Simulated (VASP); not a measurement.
# BeTe: projections on local functions

BeTe, F-43m (no. 216), 2 atoms in the cell. PBE, projections on local functions; PAW potentials Te, Be (PBE set).

## Input

INCAR.step1:
```
SYSTEM = BeTe
PREC = Accurate
ENCUT = 520
EDIFF = 1E-6
ISMEAR = 0
SIGMA = 0.02
LASPH = .True.
LREAL = .False.
ALGO = Normal
NELM = 120
LWAVE = .True.
LCHARG = .False.
NBANDS = 15
KPAR = 2
GGA = PE
```

INCAR.step2:
```
ALGO = None
EDIFF = 1E-6
ENCUT = 520
GGA = PE
ISMEAR = 0
ISTART = 1
LASPH = T
LCHARG = F
LOCPROJ = "1 : s : Pr
1 : p : Pr
2 : s : Pr
2 : p : Pr"
LREAL = F
LWAVE = F
NBANDS = 15
NELM = 1
PREC = Accurate
SIGMA = 0.02
```

INCAR.step3:
```
ALGO = None
EDIFF = 1E-6
ENCUT = 520
GGA = PE
ISMEAR = 0
ISTART = 1
LASPH = T
LCHARG = F
LOCPROJ = "1 : s : Ps
1 : p : Ps
2 : s : Ps
2 : p : Ps"
LREAL = F
LWAVE = F
NBANDS = 15
NELM = 1
PREC = Accurate
SIGMA = 0.02
```

INCAR.step4:
```
ALGO = None
EDIFF = 1E-6
ENCUT = 520
GGA = PE
ISMEAR = 0
ISTART = 1
LASPH = T
LCHARG = F
LOCPROJ = "1 : s : Hy 1 1.0
1 : p : Hy 1 1.0
2 : s : Hy 1 1.0
2 : p : Hy 1 1.0"
LREAL = F
LWAVE = F
NBANDS = 15
NELM = 1
PREC = Accurate
SIGMA = 0.02
```

INCAR.step5:
```
ALGO = None
EDIFF = 1E-6
ENCUT = 520
GGA = PE
ISMEAR = 0
ISTART = 1
LASPH = T
LCHARG = F
LOCPROJ = "1 : s : Hy 1 2.0
1 : p : Hy 1 2.0
2 : s : Hy 1 2.0
2 : p : Hy 1 2.0"
LREAL = F
LWAVE = F
NBANDS = 15
NELM = 1
PREC = Accurate
SIGMA = 0.02
```

INCAR.step6:
```
ALGO = None
EDIFF = 1E-6
ENCUT = 520
GGA = PE
ISMEAR = 0
ISTART = 1
LASPH = T
LCHARG = F
LOCPROJ = "1 : s : Hy 1 4.0
1 : p : Hy 1 4.0
2 : s : Hy 1 4.0
2 : p : Hy 1 4.0"
LREAL = F
LWAVE = F
NBANDS = 15
NELM = 1
PREC = Accurate
SIGMA = 0.02
```

INCAR.step7:
```
ALGO = None
EDIFF = 1E-6
ENCUT = 520
GGA = PE
ISMEAR = 0
ISTART = 1
LASPH = T
LCHARG = F
LOCPROJ = "1 : sp3 : Hy 1 2.0
2 : sp3 : Hy 1 2.0"
LREAL = F
LWAVE = F
NBANDS = 15
NELM = 1
PREC = Accurate
SIGMA = 0.02
```

KPOINTS:
```
k-points
0
Gamma
  6 6 6
```

POSCAR:
```
BeTe
1.0
    0.0000000000      2.7700000000      2.7700000000
    2.7700000000      0.0000000000      2.7700000000
    2.7700000000      2.7700000000      0.0000000000
Te Be
1 1
Direct
    0.7500000000      0.7500000000      0.7500000000
    0.0000000000      0.0000000000      0.0000000000
```

Commands (each step's output is kept before the next begins):
```
cat potpaw_PBE.64/Te/POTCAR potpaw_PBE.64/Be/POTCAR > POTCAR
cp INCAR.step1 INCAR
mpirun -np 2 vasp_std > vasp.out
cp INCAR.step2 INCAR
mpirun -np 1 vasp_std > vasp.out
cp INCAR.step3 INCAR
mpirun -np 1 vasp_std > vasp.out
cp INCAR.step4 INCAR
mpirun -np 1 vasp_std > vasp.out
cp INCAR.step5 INCAR
mpirun -np 1 vasp_std > vasp.out
cp INCAR.step6 INCAR
mpirun -np 1 vasp_std > vasp.out
cp INCAR.step7 INCAR
mpirun -np 1 vasp_std > vasp.out
```

## Result

Projections of the filled states on the local functions:

| Functions | Squared projections per filled state (can pass 1 where functions overlap) | Filling of each function |
|---|---|---|
| PAW projectors |  | LPRJ_READER: function: 6 no state with L=1 on species Be ---->  I REFUSE TO CONTINUE WITH THIS SICK JOB ... BYE!!! <---- |
| pseudo partial waves |  | LPRJ_READER: function: 6 no state with L=1 on species Be ---->  I REFUSE TO CONTINUE WITH THIS SICK JOB ... BYE!!! <---- |
| hydrogen-like, alpha 1 | 1.587 | 0.95 0.91 0.91 0.91 0.82 0.62 0.62 0.62 |
| hydrogen-like, alpha 2 | 0.983 | 0.92 0.57 0.57 0.57 0.53 0.25 0.25 0.25 |
| hydrogen-like, alpha 4 | 0.191 | 0.25 0.09 0.09 0.09 0.12 0.05 0.05 0.05 |
| sp3 hybrids, alpha 2 | 0.945 | 0.65 0.65 0.65 0.65 0.30 0.30 0.30 0.30 |

Limits: VASP refuses the step with PAW projectors here (LPRJ_READER: function: 6 no state with L=1 on species Be), and the others go on without it; VASP refuses the step with pseudo partial waves here (LPRJ_READER: function: 6 no state with L=1 on species Be), and the others go on without it; the functions overlap and don't span all filled states, so the fillings needn't add up to the electrons.

VASP 6.6.1 took 19 s on 2 cores (Intel Xeon Platinum 8488C (Sapphire Rapids)), a shared host.
